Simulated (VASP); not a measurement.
# BAs: convergence, levels at Γ with a hybrid functional

BAs, F-43m (no. 216), 2 atoms in the cell. B3LYP; PAW potentials As, B (PBE set). VASP 6.6.1.

Wanted: direct gap at Γ within 0.02 eV; width of the valence levels at Γ within 0.03 eV; pressure within 0.3 GPa.

Exchange at q = 0: default.

POSCAR:
```
BAs
1.0
    0.0000000000      2.3885000000      2.3885000000
    2.3885000000      0.0000000000      2.3885000000
    2.3885000000      2.3885000000      0.0000000000
As B
1 1
Direct
    0.7500000000      0.7500000000      0.7500000000
    0.0000000000      0.0000000000      0.0000000000
```

The series start from k mesh: 6 x 6 x 6; ENCUT (eV): 450; PRECFOCK: Fast; NKRED: 1; LMAXFOCK: 4; EDIFF (eV): 1e-6; ALGO: Normal (ACE). Each series keeps the choices made before it, and each single choice may use up half of a tolerance. Times cover all steps of a run.

## k mesh

| k mesh | Direct gap at Γ (eV) | Width of the valence levels at Γ (eV) | Pressure (GPa) |
|---|---|---|---|
| 4 x 4 x 4 | 4.691 | 16.557 | 4.77 |
| 6 x 6 x 6 | 4.616 | 16.607 | 4.30 |
| 8 x 8 x 8 (reference) | 4.592 | 16.622 | 4.28 |

Chosen: 8 x 8 x 8; the next looser run is off by more than half of the tolerance, so convergence isn't shown beyond this value.

## ENCUT (eV)

| ENCUT (eV) | Direct gap at Γ (eV) | Width of the valence levels at Γ (eV) | Pressure (GPa) |
|---|---|---|---|
| 300 | 4.591 | 16.624 | 3.54 |
| 350 | 4.591 | 16.622 | 4.08 |
| 400 | 4.592 | 16.622 | 4.25 |
| 450 | 4.592 | 16.622 | 4.28 |
| 520 | 4.592 | 16.622 | 4.27 |
| 600 | 4.592 | 16.621 | 4.26 |
| 700 (reference) | 4.592 | 16.621 | 4.27 |

Chosen: 400, the loosest value from which every tighter one stays within half of the tolerance.

## PRECFOCK

| PRECFOCK | Direct gap at Γ (eV) | Width of the valence levels at Γ (eV) | Pressure (GPa) | Time (s) |
|---|---|---|---|---|
| Low | 4.591 | 16.622 | 4.28 | 132 |
| Fast | 4.592 | 16.622 | 4.25 | 174 |
| Normal | 4.592 | 16.622 | 4.25 | 407 |
| Accurate (reference) | 4.592 | 16.622 | 4.25 | 920 |

Chosen: Low.

## NKRED

| NKRED | Direct gap at Γ (eV) | Width of the valence levels at Γ (eV) | Pressure (GPa) | Time (s) |
|---|---|---|---|---|
| 2 | 4.710 | 16.542 | 4.19 | 25 |
| EVENONLY | 4.605 | 16.614 | 4.27 | 67 |
| 1 (reference) | 4.591 | 16.622 | 4.28 | 132 |

Chosen: 1; the one before it in the list is off by more than half of the tolerance.

## LMAXFOCK

| LMAXFOCK | Direct gap at Γ (eV) | Width of the valence levels at Γ (eV) | Pressure (GPa) | Time (s) |
|---|---|---|---|---|
| 2 | 4.592 | 16.619 | 4.23 | 110 |
| 4 | 4.591 | 16.622 | 4.28 | 132 |
| 6 (reference) | 4.591 | 16.622 | 4.28 | 123 |

Chosen: 2.

## EDIFF (eV)

| EDIFF (eV) | Direct gap at Γ (eV) | Width of the valence levels at Γ (eV) | Pressure (GPa) | Time (s) |
|---|---|---|---|---|
| 0.0001 | 4.594 | 16.618 | 4.34 | 86 |
| 1e-5 | 4.593 | 16.619 | 4.28 | 91 |
| 1e-6 | 4.592 | 16.619 | 4.23 | 110 |
| 1e-7 (reference) | 4.591 | 16.620 | 4.21 | 170 |

Chosen: 0.0001.

## ALGO

| ALGO | Direct gap at Γ (eV) | Width of the valence levels at Γ (eV) | Pressure (GPa) | Time (s) |
|---|---|---|---|---|
| Normal (ACE) | 4.594 | 16.618 | 4.34 | 86 |
| All | 4.591 | 16.620 | 4.24 | 136 |
| Damped, TIME 0.4 | 4.591 | 16.620 | 4.23 | 119 |
| Normal, LFOCKACE off | 4.594 | 16.618 | 4.34 | 214 |
| Normal, no PBE start | 4.597 | 16.616 | 4.38 | 108 |

Chosen: Normal (ACE); no other choice that stays within half of the tolerance saves 30 % of the time.

A joint check of all choices isn't shown.

## The input

INCAR.step1:
```
SYSTEM = BAs
ALGO     = Normal         ! electronic algorithm
EDIFF    = 1E-5           ! SCF threshold, eV
ENCUT    = 400            ! plane-wave cutoff, eV
GGA      = PE             ! functional
GGA_COMPAT= .FALSE.      
ISIF     = 2              ! what is computed and relaxed
ISMEAR   = 0              ! smearing method
KPAR     = 4            
LASPH    = .TRUE.         ! aspherical terms in the spheres
LCHARG   = .FALSE.        ! write CHGCAR
LREAL    = .FALSE.        ! projectors in reciprocal space
LWAVE    = .TRUE.         ! write WAVECAR
NBANDS   = 11             ! bands
NELM     = 150            ! most SCF steps
PREC     = Accurate       ! precision mode
SIGMA    = 0.02           ! smearing width, eV
```

INCAR.step2, as INCAR.step1 but for:
```
- EDIFF = 1E-5
- GGA = PE
- LWAVE = .TRUE.
+ AEXX = 0.2
+ AGGAC = 0.81
+ AGGAX = 0.72
+ ALDAC = 0.19
+ EDIFF = 1E-4
+ GGA = B3
+ HFRCUT = 0
+ ISTART = 1
+ LHFCALC = .TRUE.
+ LMAXFOCK = 2
+ LWAVE = .FALSE.
+ PRECFOCK = Low
```

KPOINTS:
```
Automatic mesh
0
Gamma
  8 8 8
  0 0 0
```

Commands (each step's output is kept before the next begins):
```
cat potpaw_PBE.64/As/POTCAR potpaw_PBE.64/B/POTCAR > POTCAR
cp INCAR.step1 INCAR
mpirun -np 4 vasp_std > vasp.out
cp INCAR.step2 INCAR
mpirun -np 4 vasp_std > vasp.out
```

The chosen input took VASP 6.6.1 86 s on 4 cores (Intel Xeon Platinum 8259CL @ 2.50GHz (Skylake/Cascade Lake)), a shared host.

## An input that fails: NKRED 5

VASP's message: internal error in FOCK_FCC: number of k-points incorrect 4 216 5 5 If you are not a developer, you should not encounter this problem. Please submit a bug report.

Changes against the starting input:
```
(step 2)
+ NKRED = 5
```
